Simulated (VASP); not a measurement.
# Sn3Bi (Pm-3m) in VASP: further runs

Sn3Bi is run at these levels: r2SCAN; tasks: single point.

Program: VASP 6.6.1. These are calculated values, not measurements. Logs are shortened: lines on timing, memory, paths and dates and some standing lists are left out, and cuts for length are marked.

## 1. The cell of the first run

It takes space group Pm-3m (No. 221, cubic). The conventional cell has a = 5.006 Å, b = 5.006 Å, c = 5.006 Å, α = 90.00°, β = 90.00°, γ = 90.00°. Within 4.7 Å of Sn (site symmetry 4/mmm) lie 8 Sn at 3.54 Å and 4 Bi at 3.54 Å. Within 4.7 Å of Bi (site symmetry m-3m) lie 12 Sn at 3.54 Å.

## 2. Single point, r2SCAN (31.36 Å³/atom)

Input file POSCAR:

```
Sn3Bi
1.0
    5.0059042592      0.0000000000      0.0000000000
    0.0000000000      5.0059042592      0.0000000000
    0.0000000000      0.0000000000      5.0059042592
Sn Bi
3 1
Direct
    0.0000000000      0.5000000000      0.5000000000
    0.5000000000      0.0000000000      0.5000000000
    0.5000000000      0.5000000000      0.0000000000
    0.0000000000      0.0000000000      0.0000000000
```

Input file INCAR.step1:

```
PREC = Accurate
ENCUT = 520
ISMEAR = 0
SIGMA = 0.1
LREAL = False
LASPH = True
NELM = 60
NBANDS = 36
GGA = PE
ALGO = Normal
EDIFF = 1E-4
LWAVE = True
LCHARG = False
```

Input file INCAR.step2:

```
PREC = Accurate
ENCUT = 520
EDIFF = 1E-7
ISMEAR = 0
SIGMA = 0.1
LREAL = False
LASPH = True
NELM = 60
ALGO = Normal
ISIF = 2
LWAVE = False
LCHARG = False
METAGGA = R2SCAN
LMIXTAU = True
NBANDS = 36
ISTART = 1
```

Input file KPOINTS:

```
regular mesh
0
Gamma
  10 10 10
```

Potentials or basis: VASP PAW PBE potentials, release 64 (Sn_d, Bi_d).

On the command line:

```sh
$ cat potpaw_PBE.64/Sn_d/POTCAR potpaw_PBE.64/Bi_d/POTCAR > POTCAR
$ cp INCAR.step1 INCAR
$ mpirun -np 1 vasp_std > vasp.out
$ cp INCAR.step2 INCAR
$ mpirun -np 1 vasp_std > vasp.out
```

OUTCAR:

```text
PREC = Accurate
   ENCUT = 520
   EDIFF = 1E-7
   ISMEAR = 0
   LREAL = False
   LASPH = True
   NELM = 60
   ISIF = 2
   METAGGA = R2SCAN
   ISTART = 1

 ion  position               nearest neighbor table
   1  0.000  0.500  0.500-   2 3.54   3 3.54   4 3.54   3 3.54   4 3.54   2 3.54   4 3.54   4 3.54
                             2 3.54   3 3.54   3 3.54   2 3.54
   2  0.500  0.000  0.500-   1 3.54   3 3.54   4 3.54   3 3.54   4 3.54   1 3.54   3 3.54   3 3.54
                             1 3.54   4 3.54   4 3.54   1 3.54
   3  0.500  0.500  0.000-   1 3.54   2 3.54   4 3.54   1 3.54   2 3.54   2 3.54   4 3.54   2 3.54
                             1 3.54   4 3.54   1 3.54   4 3.54
   4  0.000  0.000  0.000-   1 3.54   2 3.54   3 3.54   1 3.54   2 3.54   1 3.54   3 3.54   1 3.54
                             2 3.54   3 3.54   2 3.54   3 3.54

  LATTYP: Found a simple cubic cell.
 ALAT       =     5.0059042592

  Lattice vectors:

 A1 = (   5.0059042592,   0.0000000000,   0.0000000000)
 A2 = (   0.0000000000,   5.0059042592,   0.0000000000)
 A3 = (   0.0000000000,   0.0000000000,   5.0059042592)

Analysis of symmetry for initial positions (statically):
=====================================================================
 Subroutine PRICEL returns:
 Original cell was already a primitive cell.

 Routine SETGRP: Setting up the symmetry group for a
 simple cubic supercell.

 Subroutine GETGRP returns: Found 48 space group operations
 (whereof 48 operations were pure point group operations)
 out of a pool of 48 trial point group operations.

The static configuration has the point symmetry O_h .

Analysis of symmetry for dynamics (positions and initial velocities):
=====================================================================
 Subroutine PRICEL returns:
 Original cell was already a primitive cell.

 Routine SETGRP: Setting up the symmetry group for a
 simple cubic supercell.

 Subroutine GETGRP returns: Found 48 space group operations
 (whereof 48 operations were pure point group operations)
 out of a pool of 48 trial point group operations.

The dynamic configuration has the point symmetry O_h .

 Subroutine INISYM returns: Found 48 space group operations
 (whereof 48 operations are pure point group operations),
 and found     1 'primitive' translations

----------------------------------------------------------------------------------------
[... 96 lines left out ...]
   NELM   =     60;   NELMIN=  2; NELMDL=  0     # of ELM steps
   EDIFF  = 0.1E-06   stopping-criterion for ELM
   LREAL  =      F    real-space projection
   EDIFFG = 0.1E-05   stopping-criterion for IOM
   NSW    =      0    number of steps for IOM
   IBRION =     -1    ionic relax: 0-MD 1-quasi-New 2-CG
   NFREE  =      0    steps in history (QN), initial steepest desc. (CG)
   ISIF   =      2    stress and relaxation
   ISYM   =      2    0-nonsym 1-usesym 2-fastsym
   POTIM  = 0.5000    time-step for ionic-motion
   TEBEG  =    0.0;   TEEND  =   0.0 temperature during run
   PSTRESS=    0.0 pullay stress
   NELECT =      57.0000    total number of electrons
   NUPDOWN=      -1.0000    fix difference up-down
   EMIN   =  10.00;   EMAX   =-10.00  energy-range for DOS
   EFERMI =   0.00;   METHOD = LEGACY
   ISMEAR =     0;   SIGMA  =   0.10  broadening in eV -4-tet -1-fermi 0-gaus
   EFERMI_NEDOS =   21; number of points for ismear=-14 and -15
   IALGO  =     38    algorithm
   IMIX   =      4    mixing-type and parameters
     AMIX     =   0.40;   BMIX     =  1.00
     AMIX_MAG =   1.60;   BMIX_MAG =  1.00
  volume/ion in A,a.u.               =      31.36       211.63
  Fermi-wavevector in a.u.,A,eV,Ry     =   1.258589  2.378388 21.552256  1.584046
  Thomas-Fermi vector in A             =   2.392191
   LORBIT       =      0    0 simple, 1 ext, 2 COOP (PROOUT), +10 PAW based schemes
   METAGGA = R2SCAN    functional components
   LHFCALC =     F    Hartree Fock is set to
   AEXX    =    0.0000 exact exchange contribution
   IVDW    =     0    specifies the selected vdW correction
   LEPSILON=     F    determine dielectric tensor
   LRPA    =     F    only Hartree local field effects (RPA)
 non-spin polarized calculation
 Gauss-broadening in eV      SIGMA  =   0.10
  energy-cutoff  :      520.00
  volume of cell :      125.44
 maximum number of plane-waves:      3407
 NGX is ok and might be reduce to    40
   NGX = 19   NGY = 19   NGZ = 19

 number of electron      57.0000016 magnetization

 Free energy of the ion-electron system (eV)
  ---------------------------------------------------
  ext. energy  EPLUGINS =         0.00000000
  ---------------------------------------------------
  free energy    TOTEN  =      -131.59941198 eV

  energy without entropy =     -131.58287885  energy(sigma->0) =     -131.59114541

 E-fermi :   6.8814     XC(G=0): -10.6551

 val. band max:        6.8746084869   @ k =   0.5000   0.1000   0.0000
 cond. band min:       6.8893079527   @ k =   0.4000   0.1000   0.1000
 fundamental gap:      0.0146994658
 Fermi energy:         6.8813673446

 k-point     1 :       0.0000    0.0000    0.0000
  band No.  band energies     occupation
      1     -16.6957      2.00000
      2     -16.6957      2.00000
      3     -16.6957      2.00000
      4     -16.6947      2.00000
      5     -16.6947      2.00000
      6     -15.5233      2.00000
[... 925 lines left out ...]
     35      11.7085      0.00000
     36      12.2515      0.00000

 [... further k-points ...]

------------------------ aborting loop because EDIFF is reached ----------------------------------------

  FORCE on cell =-STRESS in cart. coord.  units (eV):
  Direction    XX          YY          ZZ          XY          YZ          ZX
  --------------------------------------------------------------------------------------
  -------------------------------------------------------------------------------------
  Total       -3.0022468     -3.0022468     -3.0022468      0.0000000      0.0000000     -0.0000000
  in kB      -38.3450546    -38.3450546    -38.3450546      0.0000000      0.0000000     -0.0000000
  external PRESSURE =     -38.3450546 kB  Pullay stress =       0.0000000 kB

 VOLUME and BASIS-vectors are now :
 -----------------------------------------------------------------------------
  energy-cutoff  :      520.00
  volume of cell :      125.44
      direct lattice vectors                 reciprocal lattice vectors
     5.005904259  0.000000000  0.000000000     0.199764108  0.000000000  0.000000000
     0.000000000  5.005904259  0.000000000     0.000000000  0.199764108  0.000000000
     0.000000000  0.000000000  5.005904259     0.000000000  0.000000000  0.199764108

 POSITION                                       TOTAL-FORCE (eV/Angst)
 -----------------------------------------------------------------------------------
      0.00000      2.50295      2.50295         0.000000      0.000000      0.000000
      2.50295      0.00000      2.50295         0.000000      0.000000      0.000000
      2.50295      2.50295      0.00000         0.000000      0.000000      0.000000
      0.00000      0.00000      0.00000         0.000000      0.000000      0.000000
 -----------------------------------------------------------------------------------
    total drift:                               -0.000000     -0.000000     -0.000000

  FREE ENERGIE OF THE ION-ELECTRON SYSTEM (eV)
  ---------------------------------------------------
  free  energy   TOTEN  =      -131.5994119802 eV

  energy  without entropy=     -131.5828788497  energy(sigma->0) =     -131.59114541
```

OUTCAR.step1:

```text
PREC = Accurate
   ENCUT = 520
   ISMEAR = 0
   LREAL = False
   LASPH = True
[... 1168 lines left out ...]
      0.00000      2.50295      2.50295         0.000000      0.000000      0.000000
      2.50295      0.00000      2.50295         0.000000      0.000000      0.000000
      2.50295      2.50295      0.00000         0.000000      0.000000      0.000000
      0.00000      0.00000      0.00000         0.000000      0.000000      0.000000
 -----------------------------------------------------------------------------------
    total drift:                               -0.000000     -0.000000     -0.000000

  FREE ENERGIE OF THE ION-ELECTRON SYSTEM (eV)
  ---------------------------------------------------
  free  energy   TOTEN  =       -15.0247512378 eV

  energy  without entropy=      -15.0087903293  energy(sigma->0) =      -15.01677078
```

Wall time 10 min (1 thread of AMD EPYC 9R45 (Zen 5), shared host); peak memory 0.37 GiB.

What came out:

| Quantity | Value |
| --- | --- |
| Free energy | -131.5994 eV |
| Pressure | -3.8 GPa |
| Band gap on the k mesh | zero (an odd number of electrons rules out a gap without spin polarisation) |

Caveat: the cell stands under tension; the PAW data sets were made with another functional, which shifts forces and pressure a little; spin-orbit coupling is left out, which moves the levels of the heavy elements.

## 3. Single point, r2SCAN

This run uses another cell than the first one, of 28.51 Å³/atom.

Input file POSCAR:

```
Sn3Bi
1.0
    4.8493661601      0.0000000000      0.0000000000
    0.0000000000      4.8493661601      0.0000000000
    0.0000000000      0.0000000000      4.8493661601
Sn Bi
3 1
Direct
    0.0000000000      0.5000000000      0.5000000000
    0.5000000000      0.0000000000      0.5000000000
    0.5000000000      0.5000000000      0.0000000000
    0.0000000000      0.0000000000      0.0000000000
```

Input file INCAR.step1:

```
SYSTEM = Sn3Bi
PREC = Accurate ; ENCUT = 520
ISMEAR = 0 ; SIGMA = 0.1
LREAL = .FALSE. ; LASPH = .TRUE.
NELM = 60 ; NBANDS = 36
GGA = PE ; ALGO = Normal
EDIFF = 1E-4 ; LWAVE = .TRUE.
LCHARG = .FALSE.
```

Input file INCAR.step2:

```
SYSTEM = Sn3Bi
PREC = Accurate ; ENCUT = 520
EDIFF = 1E-6 ; ISMEAR = 0
SIGMA = 0.1 ; LREAL = .FALSE.
LASPH = .TRUE. ; NELM = 60
ALGO = Normal ; ISIF = 2
LWAVE = .FALSE. ; LCHARG = .FALSE.
METAGGA = R2SCAN ; LMIXTAU = .TRUE.
NBANDS = 36 ; ISTART = 1
```

Input file KPOINTS:

```
regular mesh
0
G
  10 10 10
  0 0 0
```

Potentials or basis: VASP PAW PBE potentials, release 64 (Sn_d, Bi_d).

On the command line:

```sh
$ cat potpaw_PBE.64/Sn_d/POTCAR potpaw_PBE.64/Bi_d/POTCAR > POTCAR
$ cp INCAR.step1 INCAR
$ mpirun -np 1 vasp_std > vasp.out
$ cp INCAR.step2 INCAR
$ mpirun -np 1 vasp_std > vasp.out
```

Wall time 7.4 min (1 thread of Intel Xeon Platinum 8259CL at 2.50GHz (Skylake/Cascade Lake), shared host); peak memory 0.35 GiB.

It converged, with:

```yaml
Free_energy: -131.7448 eV
Pressure: 0.0 GPa
Band_gap_on_the_k_mesh: zero (an odd number of electrons rules out a gap without spin polarisation)
```

Levels at points of the mesh, in eV from the Fermi level:
```csv
k point,band 24,band 25,band 26,band 27,band 28,band 29,band 30,band 31,band 32,band 33
"(0.00, 0.00, 0.00)",-5.24,-4.25,-4.25,-4.25,1.29,1.29,1.29,1.81,1.81,1.81
"(0.50, 0.00, 0.00)",-4.92,-2.61,-2.61,-2.00,-2.00,-0.72,-0.27,2.36,2.56,3.20
"(0.50, 0.50, 0.00)",-8.11,-1.87,-1.31,-1.31,-1.16,-0.82,-0.16,-0.16,-0.14,4.64
"(0.50, 0.50, 0.50)",-7.19,-5.26,-5.26,-5.26,-4.83,4.72,4.72,4.72,5.51,5.51
```

Caveat: the PAW data sets were made with another functional, which shifts forces and pressure a little; spin-orbit coupling is left out, which moves the levels of the heavy elements.

The gap in the log of VASP goes by the Fermi energy; the results here count the filled bands.